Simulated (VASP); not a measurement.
# Settings for InP: excitations by TDDFT

InP, F-43m (no. 216), 2 atoms in the cell. DDH, TDDFT by the Casida equation; PAW potentials In_d_GW, P_GW (PBE set). VASP 6.6.1.

Wanted: first bright excitation within 0.05 eV; spectrum broadened by 0.3 eV (imaginary part of ε) within 12 %.

POSCAR:
```
InP
1.0
    0.0000000000      2.9305000000      2.9305000000
    2.9305000000      0.0000000000      2.9305000000
    2.9305000000      2.9305000000      0.0000000000
In P
1 1
Direct
    0.0000000000      0.0000000000      0.0000000000
    0.7500000000      0.7500000000      0.7500000000
```

The series start from Conduction bands in the pairs: 4; Valence bands in the pairs: 3; Largest pair energy, which also ends the spectrum (eV): 25; Cutoff of the response function (eV): 150; Grid for exchange-like terms: Normal; k mesh: 4 × 4 × 4. Each series keeps the choices made before it, and each single choice may use up half of a tolerance. Times cover all steps of a run.

## Conduction bands in the pairs

| Conduction bands in the pairs | First bright excitation (eV) | Spectrum broadened by 0.3 eV (imaginary part of ε), largest deviation against the largest value | Time (s) |
|---|---|---|---|
| 1 | 1.244 | 21 % | 115 |
| 2 | 1.243 | 14 % | 115 |
| 4 | 1.242 | 5.4 % | 117 |
| 8 (reference) | 1.242 | 0 % | 121 |

Chosen: 4, the loosest value from which every tighter one stays within half of the tolerance.

## Valence bands in the pairs

| Valence bands in the pairs | First bright excitation (eV) | Spectrum broadened by 0.3 eV (imaginary part of ε), largest deviation against the largest value | Time (s) |
|---|---|---|---|
| 1 | 1.243 | 48 % | 115 |
| 2 | 1.242 | 16 % | 116 |
| 3 | 1.242 | 0.99 % | 117 |
| 4 | 1.242 | 0.037 % | 118 |
| 6 (reference) | 1.242 | 0 % | 120 |

Chosen: 3.

## Largest pair energy, which also ends the spectrum (eV)

| Largest pair energy, which also ends the spectrum (eV) | First bright excitation (eV) | Spectrum broadened by 0.3 eV (imaginary part of ε), largest deviation against the largest value | Time (s) |
|---|---|---|---|
| 9 | 1.242 | 14 % | 116 |
| 13 | 1.242 | 0.065 % | 117 |
| 18 | 1.242 | 0.018 % | 117 |
| 25 (reference) | 1.242 | 0 % | 117 |

Chosen: 13.

## Cutoff of the response function (eV)

| Cutoff of the response function (eV) | First bright excitation (eV) | Spectrum broadened by 0.3 eV (imaginary part of ε), largest deviation against the largest value | Time (s) |
|---|---|---|---|
| 40 | 1.233 | 8.4 % | 117 |
| 80 | 1.241 | 1.3 % | 116 |
| 150 (reference) | 1.242 | 0 % | 117 |

Chosen: 80.

## Grid for exchange-like terms

| Grid for exchange-like terms | First bright excitation (eV) | Spectrum broadened by 0.3 eV (imaginary part of ε), largest deviation against the largest value | Time (s) |
|---|---|---|---|
| Normal | 1.241 | 0 % | 116 |
| Fast | 1.241 | 0.0093 % | 115 |

Chosen: Normal; no other choice that stays within half of the tolerance saves 30 % of the time.

## k mesh

| k mesh | First bright excitation (eV) | Spectrum broadened by 0.3 eV (imaginary part of ε), largest deviation against the largest value | Time (s) |
|---|---|---|---|
| 2 × 2 × 2 | 1.145 | 403 % | 77 |
| 4 × 4 × 4 | 1.241 | 58 % | 116 |
| 6 × 6 × 6 (reference) | 1.279 | 0 % | 347 |

Chosen: 6 × 6 × 6; the next looser run is off by more than half of the tolerance, so convergence isn't shown beyond this value.

## All choices together

| Input | First bright excitation (eV) | Spectrum broadened by 0.3 eV (imaginary part of ε), largest deviation against the largest value | Time (s) |
|---|---|---|---|
| default band counts on the coarsest mesh (naive) | 1.142 | 396 % | 77 |
| chosen settings | 1.279 | 3.2 % | 347 |
| reference settings throughout | 1.279 | 0 % | 590 |

The chosen settings stay within the tolerance of the reference run, but the reference itself isn't shown to be converged in: k mesh.

## The input

INCAR.step1:
```
  PREC = Accurate
  ENCUT = 280
  ISMEAR = 0
  SIGMA = 0.02
  EDIFF = 1E-8
  LASPH = True
  KPAR = 4
  LWAVE = False
  LCHARG = False
  LEPSILON = True
  LRPA = True
```

INCAR.step2:
```
  PREC = Accurate
  ENCUT = 280
  ISMEAR = 0
  SIGMA = 0.02
  EDIFF = 1E-5
  LASPH = True
  KPAR = 4
  LWAVE = True
  LCHARG = False
  NBANDS = 21
```

INCAR.step3:
```
  PREC = Accurate
  ENCUT = 280
  ISMEAR = 0
  SIGMA = 0.02
  EDIFF = 1E-7
  LASPH = True
  KPAR = 4
  LWAVE = True
  LCHARG = False
  LOPTICS = True
  ALGO = Normal
  NBANDS = 21
  NEDOS = 2000
  CSHIFT = 0.1
  GGA = PE
  LHFCALC = True
  LMODELHF = True
  AEXX = 0.0833
  HFSCREEN = 1.14
  ISTART = 1
  PRECFOCK = Fast
```

INCAR.step4:
```
  PREC = Accurate
  ENCUT = 280
  ISMEAR = 0
  SIGMA = 0.02
  EDIFF = 1E-7
  LASPH = True
  KPAR = 4
  LWAVE = False
  LCHARG = False
  ALGO = TDHF
  NBANDS = 21
  NBANDSO = 3
  NBANDSV = 4
  IBSE = 2
  NBSEEIG = 4
  LHARTREE = True
  LADDER = True
  LFXC = False
  ENCUTGW = 80
  GGA = PE
  LHFCALC = True
  LMODELHF = True
  AEXX = 0.0833
  HFSCREEN = 1.14
  PRECFOCK = Normal
  ANTIRES = 0
  OMEGAMAX = 13
  CSHIFT = 0.15
  NOMEGA = 1000
  ISTART = 1
```

KPOINTS.step1:
```
k-points
0
Gamma
  10 10 10
```

KPOINTS.step2:
```
Automatic mesh
0
Gamma
  6 6 6
  0 0 0
```

Commands (each step's output is kept before the next begins):
```
cat potpaw_PBE.64/In_d_GW/POTCAR potpaw_PBE.64/P_GW/POTCAR > POTCAR
cp INCAR.step1 INCAR
cp KPOINTS.step1 KPOINTS
mpirun -np 4 vasp_std > vasp.out
rm WAVECAR CHG
cp INCAR.step2 INCAR
cp KPOINTS.step2 KPOINTS
mpirun -np 4 vasp_std > vasp.out
cp INCAR.step3 INCAR
mpirun -np 4 vasp_std > vasp.out
cp INCAR.step4 INCAR
mpirun -np 4 vasp_std > vasp.out
```

Limits: The 6×6×6 mesh is coarse for a spectrum: peaks stand apart that a denser mesh merges, and ε at zero frequency can be far too high; spin-orbit coupling is left out, which can matter with atoms this heavy; the pairs hold 3 valence and 4 conduction bands, and what lies beyond is missing from ε; spectra are compared up to 12 eV.

The chosen input took VASP 6.6.1 347 s on 4 cores (Intel Xeon Platinum 8488C (Sapphire Rapids)), a shared host.

## An input that fails: no orbital derivatives

VASP's message: WAVEDER is missing or contains insufficient number of bands for this calculation, which will result in incorrect transitions and dielectric function. You should redo the groundstate calculation with LOPTICS = .TRUE. If you wish to proceed anyway, you can set IDIOT = ….

Changes against the starting input:
```
(step 3)
- LOPTICS = True
```
